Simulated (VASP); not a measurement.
# LuSi2 (P6/mmm) in VASP: notebook, part 2 of 2

VASP 6.6.1. Earlier steps stand in the parts before.

### 3 Electric field gradients, PBEsol (16.61 Å³/atom)

File INCAR:

```
SYSTEM = LuSi2
PREC     = Accurate       ! precision mode
ENCUT    = 520            ! plane-wave cutoff, eV
EDIFF    = 1E-8           ! SCF threshold, eV
ISMEAR   = -1             ! smearing method
SIGMA    = 0.05           ! smearing width, eV
LREAL    = .FALSE.        ! projectors in reciprocal space
LASPH    = .TRUE.         ! aspherical terms in the spheres
NELM     = 120            ! most SCF steps
ALGO     = Normal         ! electronic algorithm
ISIF     = 2              ! what is computed and relaxed
LWAVE    = .FALSE.        ! write WAVECAR
LCHARG   = .FALSE.        ! write CHGCAR
GGA      = PS             ! functional
LEFG     = .TRUE.       
NBANDS   = 24             ! bands
GGA_COMPAT= .FALSE.
```

File KPOINTS:

```
Automatic mesh
0
G
  13 13 10
  0 0 0
```

File POSCAR:

```
LuSi2
1.0
    3.7624606208      0.0000000000      0.0000000000
   -1.8812303104      3.2583864783      0.0000000000
    0.0000000000      0.0000000000      4.0634552484
Lu Si
1 2
Direct
    0.0000000000      0.0000000000      0.0000000000
    0.3333333333      0.6666666667      0.5000000000
    0.6666666667      0.3333333333      0.5000000000
```

Potentials or basis: VASP PAW PBE potentials, release 64 (Lu, Si).

The run is started by

```
$ cat potpaw_PBE.64/Lu/POTCAR potpaw_PBE.64/Si/POTCAR > POTCAR
$ mpirun -np 1 vasp_std > vasp.out
```

OUTCAR:

```text
SYSTEM = LuSi2
   PREC = Accurate
   ENCUT = 520
   EDIFF = 1E-8
   ISMEAR = -1
   LREAL = .FALSE.
   LASPH = .TRUE.
   NELM = 120
   ISIF = 2
   GGA = PS

 ion  position               nearest neighbor table
   1  0.000  0.000  0.000-   2 2.97   3 2.97   2 2.97   3 2.97   2 2.97   2 2.97   3 2.97   3 2.97
                             3 2.97   3 2.97   2 2.97   2 2.97
   2  0.333  0.667  0.500-   3 2.17   3 2.17   3 2.17   1 2.97   1 2.97   1 2.97   1 2.97   1 2.97
                             1 2.97
   3  0.667  0.333  0.500-   2 2.17   2 2.17   2 2.17   1 2.97   1 2.97   1 2.97   1 2.97   1 2.97
                             1 2.97

  LATTYP: Found a hexagonal cell.
 ALAT       =     3.7624606208
 C/A-ratio  =     1.0799994094
[... 875 lines left out ...]
 ion       V_xx      V_yy      V_zz      V_xy      V_xz      V_yz
---------------------------------------------------------------------
   1       5.771     5.775   -11.546     0.003     0.000     0.000
   2      -2.879    -2.879     5.757     0.000     0.000     0.000
   3      -2.879    -2.879     5.757     0.000    -0.000     0.000
---------------------------------------------------------------------

 Electric field gradients after diagonalization (V/A^2)
 (convention: |V_zz| > |V_xx| > |V_yy|)
----------------------------------------------------------------------
 ion       V_xx      V_yy      V_zz     asymmetry (V_yy - V_xx)/ V_zz
----------------------------------------------------------------------
   1       5.777     5.769   -11.546       0.001
   2      -2.879    -2.879     5.757       0.000
   3      -2.879    -2.879     5.757       0.000
----------------------------------------------------------------------

           NMR quadrupolar parameters

 Cq : quadrupolar parameter    Cq=e*Q*V_zz/h
 eta: asymmetry parameters     (V_yy - V_xx)/ V_zz
 Q  : nuclear electric quadrupole moment in mb (millibarn)
----------------------------------------------------------------------
 ion       Cq(MHz)       eta       Q (mb)
----------------------------------------------------------------------
   1      -0.028       0.001       1.000
   2       0.014       0.000       1.000
   3       0.014       0.000       1.000
----------------------------------------------------------------------
```

OSZICAR:

```text
N       E                     dE             d eps       ncg     rms          rms(c)
DAV:   1     0.136503680236E+03    0.13650E+03   -0.12835E+04  8464   0.410E+03
DAV:   2    -0.715081051232E+01   -0.14365E+03   -0.13671E+03  7272   0.470E+02
DAV:   3    -0.176423626486E+02   -0.10492E+02   -0.10275E+02  7456   0.775E+01
DAV:   4    -0.180622535644E+02   -0.41989E+00   -0.41820E+00  8352   0.142E+01
DAV:   5    -0.180754891383E+02   -0.13236E-01   -0.13233E-01  8328   0.252E+00    0.888E+00
DAV:   6    -0.175211020293E+02    0.55439E+00   -0.13305E+00 10544   0.355E+01    0.487E+00
DAV:   7    -0.174626394528E+02    0.58463E-01   -0.32638E-01  8640   0.532E+00    0.174E+00
DAV:   8    -0.174539678795E+02    0.86716E-02   -0.32054E-02  9464   0.160E+00    0.275E-01
DAV:   9    -0.174536391369E+02    0.32874E-03   -0.19892E-03  9944   0.637E-01    0.146E-01
DAV:  10    -0.174536583801E+02   -0.19243E-04   -0.39282E-04  9224   0.256E-01    0.241E-02
DAV:  11    -0.174536415200E+02    0.16860E-04   -0.67085E-05  9416   0.912E-02    0.180E-02
DAV:  12    -0.174536414941E+02    0.25952E-07   -0.39883E-06  9136   0.194E-02    0.103E-02
DAV:  13    -0.174536418265E+02   -0.33240E-06   -0.67144E-07  9512   0.128E-02    0.539E-03
DAV:  14    -0.174536413107E+02    0.51575E-06   -0.10763E-06  9464   0.187E-02    0.329E-04
DAV:  15    -0.174536412954E+02    0.15330E-07   -0.11266E-07  9112   0.249E-03    0.182E-04
DAV:  16    -0.174536412994E+02   -0.40600E-08   -0.18000E-09  4936   0.890E-04
   1 F= -.17453641E+02 E0= -.17446014E+02  d E =-.152542E-01
```

stdout:

```text
POSCAR found type information on POSCAR LuSi
 POSCAR found :  2 types and       3 ions
 scaLAPACK will be used
 -----------------------------------------------------------------------------
|                                                                             |
|                                                                             |
|     You enforced a specific xc type in the INCAR file but a different       |
|     I HOPE YOU KNOW WHAT YOU ARE DOING!                                     |
|                                                                             |
 -----------------------------------------------------------------------------

 LDA part: xc-table for (Slater+PW92), standard interpolation
 POSCAR, INCAR and KPOINTS ok, starting setup
 FFT: planning ... GRIDC
 FFT: planning ... GRID_SOFT
 FFT: planning ... GRID
 WAVECAR not read
 entering main loop
ion   1

ion   2

ion   3
```

Run time: 3.4 min. Hardware: 1 thread of Oxide Virtual Turin-like, shared host; peak memory 0.25 GiB.

Results:

* Free energy: -17.4536 eV
* Pressure: 12.0 GPa
* Band gap on the k mesh: zero (an odd number of electrons rules out a gap without spin polarisation)
* Largest electric field gradient by atom: Lu -11.5; Si +5.8 V/Å²

Levels at points of the mesh, in eV from the Fermi level:
```tsv
k point	band 14	band 15	band 16	band 17	band 18	band 19
(0.00, 0.00, 0.00)	-3.48	-3.39	-2.46	0.57	1.17	1.17
(0.00, 0.00, 0.50)	-2.57	-2.57	-0.99	-0.99	0.69	0.69
```

Electric field gradients, principal values (V/Å²):
| atom | least | middle | greatest (by size) |
| --- | --- | --- | --- |
| 1 Lu | 5.769 | 5.777 | -11.546 |
| 2 Si | -2.879 | -2.879 | 5.757 |
| 3 Si | -2.879 | -2.879 | 5.757 |

Caveat: the stress differs along the axes, from -5 to 21 GPa; without QUAD_EFG the Cq values of the log hold for a quadrupole moment of 1 mb, not for the nuclei; the PAW data sets were made with another functional, which shifts forces and pressure a little; spin-orbit coupling is left out, which moves the levels of the heavy elements; an odd number of electrons without spin polarisation forces a metal; a magnetic or distorted state may lie lower.

### 4 Electric field gradients, PBEsol (17.10 Å³/atom)

This run uses another cell than the first one, of 17.10 Å³/atom.

File INCAR:

```
ALGO = Normal ; EDIFF = 1E-8
ENCUT = 520 ; GGA = PS
GGA_COMPAT = False ; ISIF = 2
ISMEAR = -1 ; LASPH = True
LCHARG = False ; LEFG = True
LREAL = False ; LWAVE = False
NBANDS = 24 ; NELM = 120
PREC = Accurate ; SIGMA = 0.05
```

File KPOINTS:

```
k-points
0
Gamma
  13 13 10
```

File POSCAR:

```
LuSi2
1.0
    3.7993498420      0.0000000000      0.0000000000
   -1.8996749210      3.2903334810      0.0000000000
    0.0000000000      0.0000000000      4.1032955855
Lu Si
1 2
Direct
    0.0000000000      0.0000000000      0.0000000000
    0.3333333333      0.6666666667      0.5000000000
    0.6666666667      0.3333333333      0.5000000000
```

Potentials or basis: VASP PAW PBE potentials, release 64 (Lu, Si).

The run is started by

```
$ cat potpaw_PBE.64/Lu/POTCAR potpaw_PBE.64/Si/POTCAR > POTCAR
$ mpirun -np 1 vasp_std > vasp.out
```

OUTCAR:

```text
EDIFF = 1E-8
   ENCUT = 520
   GGA = PS
   ISIF = 2
   ISMEAR = -1
   LASPH = True
   LREAL = False
   NELM = 120
   PREC = Accurate

 ion  position               nearest neighbor table
   1  0.000  0.000  0.000-   2 3.00   3 3.00   2 3.00   3 3.00   2 3.00   2 3.00   3 3.00   3 3.00
                             3 3.00   3 3.00   2 3.00   2 3.00
   2  0.333  0.667  0.500-   3 2.19   3 2.19   3 2.19   1 3.00   1 3.00   1 3.00   1 3.00   1 3.00
                             1 3.00
   3  0.667  0.333  0.500-   2 2.19   2 2.19   2 2.19   1 3.00   1 3.00   1 3.00   1 3.00   1 3.00
                             1 3.00

  LATTYP: Found a hexagonal cell.
 ALAT       =     3.7993498420
 C/A-ratio  =     1.0799994094
[... 874 lines left out ...]
 ion       V_xx      V_yy      V_zz      V_xy      V_xz      V_yz
---------------------------------------------------------------------
   1       7.862     7.864   -15.725     0.002    -0.000    -0.000
   2      -2.174    -2.174     4.347    -0.000    -0.000    -0.000
   3      -2.174    -2.174     4.347    -0.000    -0.000    -0.000
---------------------------------------------------------------------

 Electric field gradients after diagonalization (V/A^2)
 (convention: |V_zz| > |V_xx| > |V_yy|)
----------------------------------------------------------------------
 ion       V_xx      V_yy      V_zz     asymmetry (V_yy - V_xx)/ V_zz
----------------------------------------------------------------------
   1       7.865     7.860   -15.725       0.000
   2      -2.174    -2.174     4.347       0.000
   3      -2.174    -2.174     4.347       0.000
----------------------------------------------------------------------

           NMR quadrupolar parameters

 Cq : quadrupolar parameter    Cq=e*Q*V_zz/h
 eta: asymmetry parameters     (V_yy - V_xx)/ V_zz
 Q  : nuclear electric quadrupole moment in mb (millibarn)
----------------------------------------------------------------------
 ion       Cq(MHz)       eta       Q (mb)
----------------------------------------------------------------------
   1      -0.038       0.000       1.000
   2       0.011       0.000       1.000
   3       0.011       0.000       1.000
----------------------------------------------------------------------
```

OSZICAR:

```text
N       E                     dE             d eps       ncg     rms          rms(c)
DAV:   1     0.136734766596E+03    0.13673E+03   -0.12818E+04  8480   0.405E+03
DAV:   2    -0.719375304479E+01   -0.14393E+03   -0.13686E+03  7320   0.481E+02
DAV:   3    -0.177047560900E+02   -0.10511E+02   -0.10301E+02  7376   0.775E+01
DAV:   4    -0.181294619630E+02   -0.42471E+00   -0.42358E+00  8312   0.146E+01
DAV:   5    -0.181438114302E+02   -0.14349E-01   -0.14347E-01  8376   0.257E+00    0.865E+00
DAV:   6    -0.176110233787E+02    0.53279E+00   -0.12378E+00 10440   0.342E+01    0.472E+00
DAV:   7    -0.175539143304E+02    0.57109E-01   -0.31943E-01  8104   0.448E+00    0.163E+00
DAV:   8    -0.175457261030E+02    0.81882E-02   -0.34101E-02  9352   0.186E+00    0.274E-01
DAV:   9    -0.175455016692E+02    0.22443E-03   -0.23481E-03  9872   0.629E-01    0.149E-01
DAV:  10    -0.175455259597E+02   -0.24291E-04   -0.33144E-04  9064   0.212E-01    0.240E-02
DAV:  11    -0.175455136678E+02    0.12292E-04   -0.63244E-05  9424   0.864E-02    0.146E-02
DAV:  12    -0.175455146829E+02   -0.10151E-05   -0.53932E-06  9152   0.284E-02    0.407E-03
DAV:  13    -0.175455139421E+02    0.74076E-06   -0.32543E-06  9552   0.303E-02    0.232E-03
DAV:  14    -0.175455137303E+02    0.21176E-06   -0.34793E-07  9096   0.926E-03    0.159E-03
DAV:  15    -0.175455137233E+02    0.70604E-08   -0.26364E-08  7632   0.114E-03
   1 F= -.17545514E+02 E0= -.17537738E+02  d E =-.155515E-01
```

It took 2.5 min on 1 thread of Oxide Virtual Turin-like, shared host; peak memory 0.25 GiB.

Results:

```yaml
Free_energy: -17.5455 eV
Pressure: 7.8 GPa
Band_gap_on_the_k_mesh: zero (an odd number of electrons rules out a gap without spin polarisation)
Largest_electric_field_gradient_by_atom: Lu -15.7; Si +4.3 V/Å²
```

Electric field gradients, principal values (V/Å²):
```csv
atom,least,middle,greatest (by size)
1 Lu,7.860,7.865,-15.725
2 Si,-2.174,-2.174,4.347
3 Si,-2.174,-2.174,4.347
```

Caveat: the stress differs along the axes, from -7 to 15 GPa; without QUAD_EFG the Cq values of the log hold for a quadrupole moment of 1 mb, not for the nuclei; the PAW data sets were made with another functional, which shifts forces and pressure a little; spin-orbit coupling is left out, which moves the levels of the heavy elements; an odd number of electrons without spin polarisation forces a metal; a magnetic or distorted state may lie lower.
